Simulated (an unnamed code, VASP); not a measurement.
## InP in two plane-wave programs

Aim: how closely do two programs agree when they are given the same cell, functional and k mesh? The cell is taken from a series of runs on this material, whose earlier steps may have relaxed, scaled, displaced or heated it; both programs get it as it stands.

Program: the unnamed code. Level of theory: plane waves, with VASP 6.6.1 beside it; r2SCAN. Results are calculated unless marked as measured.

In doubt: the program warns that the response may not be converged on this k-mesh (step 3), which bears on the force constants and all frequencies.

### Step 1. Starting point

It takes space group F-43m (No. 216, cubic). Conventional cell: a = 5.985 Å, b = 5.985 Å, c = 5.985 Å, α = 90.00°, β = 90.00°, γ = 90.00°. Nearest to P lie 4 In at 2.59 Å. Nearest to In lie 4 P at 2.59 Å. Farther neighbours are not listed.

Structure file:

```
P In
1.0
     0.00000    2.99254    2.99254
     2.99254    0.00000    2.99254
     2.99254    2.99254    0.00000
P In
1 1
Direct
  0.75000 0.75000 0.75000
  0.00000 0.00000 0.00000
```

### Step 2. VASP: zone-centre phonons, r2SCAN

Second derivatives magnify differences that forces hide, and they need a tight electronic threshold.

Lines of VASP's logs that name or quote its potential files are left out.

Input file INCAR:

```
SYSTEM = InP
PREC = Accurate
ENCUT = 550
EDIFF = 1E-08
NELM = 120
ISMEAR = 0
SIGMA = 0.01
LREAL = .FALSE.
ALGO = Normal
METAGGA = R2SCAN
LASPH = .TRUE.
NBANDS = 15
LORBIT = 11
LWAVE = .FALSE.
LCHARG = .FALSE.
ISIF = 2
IBRION = 6
NFREE = 2
POTIM = 0.015
NSW = 1
GGA_COMPAT = .FALSE.
EFERMI = MIDGAP
LMIXTAU = .TRUE.
KPAR = 2
```

Input file POSCAR:

```
InP
1.0
    0.0000000000      2.9925388247      2.9925388247
    2.9925388247      0.0000000000      2.9925388247
    2.9925388247      2.9925388247      0.0000000000
P In
1 1
Direct
    0.7500000000      0.7500000000      0.7500000000
    0.0000000000      0.0000000000      0.0000000000
```

Input file KPOINTS:

```
Automatic mesh
0
Gamma
12 12 12
0 0 0
```

Potentials, in the order of the species: P and In_d (PBE family, release 64).

The run is started by

```console
$ mpirun -np 2 vasp_std
```

Numbers of over 12 decimals in the logs are rounded to 6 here.

The log of the run:

```text
[banner, memory and clock lines left out]
running    2 mpi-ranks, on    1 nodes
 distrk:  each k-point on    1 cores,    2 groups
 distr:  one band on    1 cores,    1 groups

 POSCAR found type information on POSCAR P In
 POSCAR found :  2 types and       2 ions
|                                                                             |
|               ----> ADVICE to this user running VASP <----                  |
|                                                                             |
|     You enforced a specific xc type in the INCAR file but a different       |
|     [... a line on the potential file left out ...]
|     I HOPE YOU KNOW WHAT YOU ARE DOING!                                     |
|                                                                             |

 LDA part: xc-table for (None), standard interpolation
 POSCAR, INCAR and KPOINTS ok, starting setup
 FFT: planning ... GRIDC
 FFT: planning ... GRID_SOFT
 FFT: planning ... GRID
 WAVECAR not read
 entering main loop
       N       E                     dE             d eps       ncg     rms          rms(c)
DAV:   1     0.914756001207E+02    0.91476E+02   -0.88520E+03  2160   0.139E+03
DAV:   2    -0.276160854356E+02   -0.11909E+03   -0.11471E+03  2356   0.326E+02
DAV:   3    -0.356548445340E+02   -0.80388E+01   -0.79969E+01  2776   0.841E+01
DAV:   4    -0.358835580719E+02   -0.22871E+00   -0.22861E+00  2846   0.151E+01
DAV:   5    -0.358949788880E+02   -0.11421E-01   -0.11421E-01  3284   0.279E+00    0.680E+00
DAV:   6    -0.322606427626E+02    0.36343E+01   -0.21298E+00  2713   0.328E+01    0.377E+00
DAV:   7    -0.322659247424E+02   -0.52820E-02   -0.65559E-01  2412   0.111E+01    0.215E+00
DAV:   8    -0.322088915331E+02    0.57033E-01   -0.35796E-01  2167   0.712E+00    0.126E+00
DAV:   9    -0.322432850400E+02   -0.34394E-01   -0.14890E-01  2174   0.382E+00    0.628E-01
DAV:  10    -0.321976307073E+02    0.45654E-01   -0.27697E-02  2188   0.158E+00    0.305E-01
DAV:  11    -0.322815825227E+02   -0.83952E-01   -0.60568E-02  2160   0.224E+00    0.216E-01
DAV:  12    -0.322729995956E+02    0.85829E-02   -0.59248E-03  2783   0.888E-01    0.123E-01
DAV:  13    -0.322808172051E+02   -0.78176E-02   -0.34940E-03  2216   0.564E-01    0.250E-02
DAV:  14    -0.322820502043E+02   -0.12330E-02   -0.10116E-03  2678   0.350E-01    0.186E-02
[...]
DAV:  21    -0.322821681972E+02    0.71152E-07   -0.82732E-08  3000   0.253E-03    0.233E-02
DAV:  22    -0.322821681582E+02    0.39031E-07   -0.57153E-08  2265   0.314E-03    0.197E-02
DAV:  23    -0.322821680508E+02    0.10741E-06   -0.19062E-08  2208   0.210E-03    0.187E-02
DAV:  24    -0.322821679814E+02    0.69366E-07   -0.35879E-08  2265   0.204E-03    0.135E-02
DAV:  25    -0.322821678615E+02    0.11991E-06   -0.44487E-08  2230   0.256E-03    0.593E-03
DAV:  26    -0.322821678441E+02    0.17413E-07   -0.19603E-08  2145   0.147E-03    0.308E-03
DAV:  27    -0.322821677803E+02    0.63831E-07   -0.39213E-09  1332   0.751E-04    0.888E-04
DAV:  28    -0.322821677850E+02   -0.47385E-08   -0.21642E-09  1430   0.472E-04
   1 F= -.32282168E+02 E0= -.32282168E+02  d E =0.000000E+00
[...]
2 F= -.32281377E+02 E0= -.32281377E+02  d E =0.000000E+00
[...]
3 F= -.32281377E+02 E0= -.32281377E+02  d E =0.000000E+00
[...]
4 F= -.32281378E+02 E0= -.32281378E+02  d E =0.000000E+00
 Finite differences progress:
  Degree of freedom:   2/  2
  Displacement:        1/  2
  Total:               3/  4
 bond charge predicted
       N       E                     dE             d eps       ncg     rms          rms(c)
DAV:   1    -0.322629343136E+02    0.18444E-01   -0.29085E+00 10255   0.102E+01    0.414E-01
DAV:   2    -0.322803577603E+02   -0.17423E-01   -0.87360E-02 10671   0.259E+00    0.143E-01
DAV:   3    -0.322813358664E+02   -0.97811E-03   -0.18587E-03  9499   0.410E-01    0.121E-01
DAV:   4    -0.322811462736E+02    0.18959E-03   -0.30923E-04 10195   0.179E-01    0.730E-02
DAV:   5    -0.322812825506E+02   -0.13628E-03   -0.62858E-04  8673   0.216E-01    0.189E-02
DAV:   6    -0.322813741324E+02   -0.91582E-04   -0.11189E-04  8778   0.902E-02    0.158E-02
DAV:   7    -0.322813767696E+02   -0.26372E-05   -0.75997E-06 11704   0.258E-02    0.999E-03
DAV:   8    -0.322813770864E+02   -0.31677E-06   -0.47397E-06  8960   0.263E-02    0.279E-03
DAV:   9    -0.322813780291E+02   -0.94271E-06   -0.21852E-06  8911   0.175E-02    0.154E-03
DAV:  10    -0.322813782831E+02   -0.25394E-06   -0.19072E-07 10738   0.409E-03    0.204E-03
DAV:  11    -0.322813782433E+02    0.39775E-07   -0.19478E-08 10275   0.129E-03    0.125E-03
DAV:  12    -0.322813783034E+02   -0.60066E-07   -0.24621E-08  9086   0.181E-03    0.917E-04
DAV:  13    -0.322813782721E+02    0.31303E-07   -0.54211E-09  6839   0.938E-04    0.403E-04
DAV:  14    -0.322813782904E+02   -0.18376E-07   -0.11686E-09  5005   0.545E-04    0.115E-04
DAV:  15    -0.322813782899E+02    0.49931E-09   -0.24981E-10  4893   0.220E-04
   5 F= -.32281378E+02 E0= -.32281378E+02  d E =0.000000E+00
 Finite differences progress:
  Degree of freedom:   2/  2
  Displacement:        2/  2
  Total:               4/  4
```

Hardware: 2 MPI ranks of AMD EPYC 9R45 (Zen 5), shared host.

From OUTCAR (step 2):

```text
ion  position               nearest neighbor table
   1  0.750  0.750  0.750-   2 2.59   2 2.59   2 2.59   2 2.59
   2  0.000  0.000  0.000-   1 2.59   1 2.59   1 2.59   1 2.59

  LATTYP: Found a face centered cubic cell.
 ALAT       =     5.9850776494

 Subroutine GETGRP returns: Found 24 space group operations
 (whereof 24 operations were pure point group operations)

The static configuration has the point symmetry T_d .

 Found     72 irreducible k-points:

   k-points           NKPTS =     72   k-points in BZ     NKDIM =     72   number of bands    NBANDS=     15

   dimension x,y,z NGX =    32 NGY =   32 NGZ =   32
   dimension x,y,z NGXF=    64 NGYF=   64 NGZF=   64

   ENCUT  =  550.0 eV  40.42 Ry    6.36 a.u.   8.09  8.09  8.09*2*pi/ulx,y,z

   NELECT =      18.0000    total number of electrons

 k-points in reciprocal lattice and weights: Automatic mesh
   0.00000000  0.00000000  0.00000000       0.001
   0.08333333  0.00000000  0.00000000       0.005
   0.16666667  0.00000000  0.00000000       0.005
   0.25000000  0.00000000  0.00000000       0.005
   0.33333333  0.00000000  0.00000000       0.005
   0.41666667  0.00000000  0.00000000       0.005
   0.50000000  0.00000000  0.00000000       0.002
   0.08333333  0.08333333  0.00000000       0.003
   0.16666667  0.08333333  0.00000000       0.014
[...]
-0.33333333  0.50000000  0.16666667       0.007
  -0.25000000  0.50000000  0.25000000       0.003

 average (electrostatic) potential at core
       1 -86.3766       2-101.8414

 E-fermi :   4.7580

 k-point     1 :       0.0000    0.0000    0.0000
  band No.  band energies     occupation
    ...
      5     -10.0578      2.00000
      6      -7.2317      2.00000
      7       4.3147      2.00000
      8       4.3441      2.00000
      9       4.3718      2.00000
     10       5.1443      0.00000
     11       8.7606      0.00000
     12       8.7771      0.00000
     13       8.7952      0.00000
     14      13.1419      0.00000
    ...

 k-point     2 :       0.0833    0.0000    0.0000
  band No.  band energies     occupation
    ...
      5     -10.0578      2.00000
      6      -7.1553      2.00000
      7       3.4441      2.00000
      8       4.2518      2.00000
      9       4.2901      2.00000
     10       5.7997      0.00000
     11       8.8001      0.00000
     12       8.8883      0.00000
     13       8.9162      0.00000
     14      13.5564      0.00000
    ...

 k-point     3 :       0.1667    0.0000    0.0000
  band No.  band energies     occupation
    ...
      5     -10.0574      2.00000
      6      -6.9331      2.00000
      7       2.1923      2.00000
      8       4.0470      2.00000
      9       4.0879      2.00000
     10       6.2935      0.00000
     11       9.1131      0.00000
     12       9.1826      0.00000
     13       9.2235      0.00000
     14      13.3472      0.00000
    ...

  Total       -0.8521549     -0.8503744     -0.8503744      0.0000000      0.0908071      0.0000000
  in kB      -25.4729786    -25.4197552    -25.4197552      0.0000000      2.7144451      0.0000000
  external PRESSURE =     -25.4374963 kB  Pullay stress =       0.0000000 kB

  energy-cutoff  :      550.00
  volume of cell :       53.60
      direct lattice vectors                 reciprocal lattice vectors
     0.000000000  2.992538825  2.992538825    -0.167082210  0.167082210  0.167082210
     2.992538825  0.000000000  2.992538825     0.167082210 -0.167082210  0.167082210
     2.992538825  2.992538825  0.000000000     0.167082210  0.167082210 -0.167082210

 POSITION                                       TOTAL-FORCE (eV/Angst)
 -----------------------------------------------------------------------------------
      4.48881      4.48881      4.48881        -0.105254      0.000000      0.000000
     -0.01500      0.00000      0.00000         0.105254      0.000000      0.000000
 -----------------------------------------------------------------------------------
    total drift:                               -0.000307      0.000000      0.000001

  FREE ENERGIE OF THE ION-ELECTRON SYSTEM (eV)
  ---------------------------------------------------
  free  energy   TOTEN  =       -32.2813782899 eV

  energy  without entropy=      -32.2813782899  energy(sigma->0) =      -32.28137829

 Eigenvectors and eigenvalues of the dynamical matrix
 ----------------------------------------------------

   1 f  =    8.390300 THz    52.717807 2PiTHz  279.870270 cm-1    34.699475 meV
             X         Y         Z           dx          dy          dz
      4.488808  4.488808  4.488808     0.887593    0.000000    0.000000
      0.000000  0.000000  0.000000    -0.460629    0.000000    0.000000

   2 f  =    8.390300 THz    52.717807 2PiTHz  279.870270 cm-1    34.699475 meV
             X         Y         Z           dx          dy          dz
      4.488808  4.488808  4.488808    -0.000000    0.887593   -0.000000
      0.000000  0.000000  0.000000     0.000000   -0.460629    0.000000

   3 f  =    8.390300 THz    52.717807 2PiTHz  279.870270 cm-1    34.699475 meV
             X         Y         Z           dx          dy          dz
      4.488808  4.488808  4.488808     0.000000   -0.000000    0.887593
      0.000000  0.000000  0.000000     0.000000   -0.000000   -0.460629

   4 f/i=    0.002788 THz     0.017517 2PiTHz    0.092993 cm-1     0.011530 meV
             X         Y         Z           dx          dy          dz
      4.488808  4.488808  4.488808    -0.017925    0.250334    0.386251
      0.000000  0.000000  0.000000    -0.034539    0.482374    0.744274

   5 f/i=    0.002788 THz     0.017517 2PiTHz    0.092993 cm-1     0.011530 meV
             X         Y         Z           dx          dy          dz
      4.488808  4.488808  4.488808    -0.188589   -0.356603    0.222367
      0.000000  0.000000  0.000000    -0.363395   -0.687145    0.428483

   6 f/i=    0.002788 THz     0.017517 2PiTHz    0.092993 cm-1     0.011530 meV
             X         Y         Z           dx          dy          dz
      4.488808  4.488808  4.488808    -0.419871    0.149484   -0.116368
      0.000000  0.000000  0.000000    -0.809057    0.288044   -0.224231

 ELASTIC MODULI CONTR FROM IONIC RELAXATION (kBar)
 Direction    XX          YY          ZZ          XY          YZ          ZX
 --------------------------------------------------------------------------------
 XX          -0.0000      0.0000      0.0000     -0.0000      0.0000     -0.0000
 YY           0.0000     -0.0000      0.0000     -0.0000     -0.0000      0.0000
 ZZ           0.0000      0.0000     -0.0000      0.0000     -0.0000     -0.0000
 XY          -0.0000     -0.0000      0.0000   -155.5379      0.0000     -0.0000
 YZ           0.0000     -0.0000     -0.0000      0.0000   -155.5379     -0.0000
 ZX          -0.0000      0.0000     -0.0000     -0.0000      0.0000   -155.5379
 --------------------------------------------------------------------------------

 total charge
# of ion       s       p       d       tot
------------------------------------------
    1        1.021   1.480   0.000   2.502
    2        0.815   0.738   9.894  11.447
--------------------------------------------------
tot          1.836   2.218   9.894  13.949

[... 3 further parts left out ...]
```

CONTCAR:

```
InP
   1.00000000000000
     0.0000000000000000    2.9925388247000000    2.9925388247000000
     2.9925388247000000    0.0000000000000000    2.9925388247000000
     2.9925388247000000    2.9925388247000000    0.0000000000000000
  P               In
     1     1
Direct
     0.7500000000000000    0.7500000000000000    0.7500000000000000
     0.0025062331482873   -0.0025062331482873   -0.0025062331482873
```

The last energy, forces, stress and levels in OUTCAR belong to the last displaced cell, not to the cell of POSCAR. The PAW data sets were made with PBE, which is usual practice but a small mismatch for other functionals.

Levels, forces or a CONTCAR printed for this step are those of its last displaced cell, not of the structure at rest.

(Continued in part 2 of 2.)

[Lines on the potential files, build, host, timing and source positions are cut from VASP's logs without a mark.]

[Logs are printed without paths, hosts, clocks, repeated set-up lines and the standing remarks that a program may print on its own settings, such as how far it seeks lower states.]

[Hosts, paths, dates, database ids (printed as entryN), source tags and the programs' standing remarks are cut or masked in the printed files.]

[VASP runs that did not converge can be left out without a line of their own.]
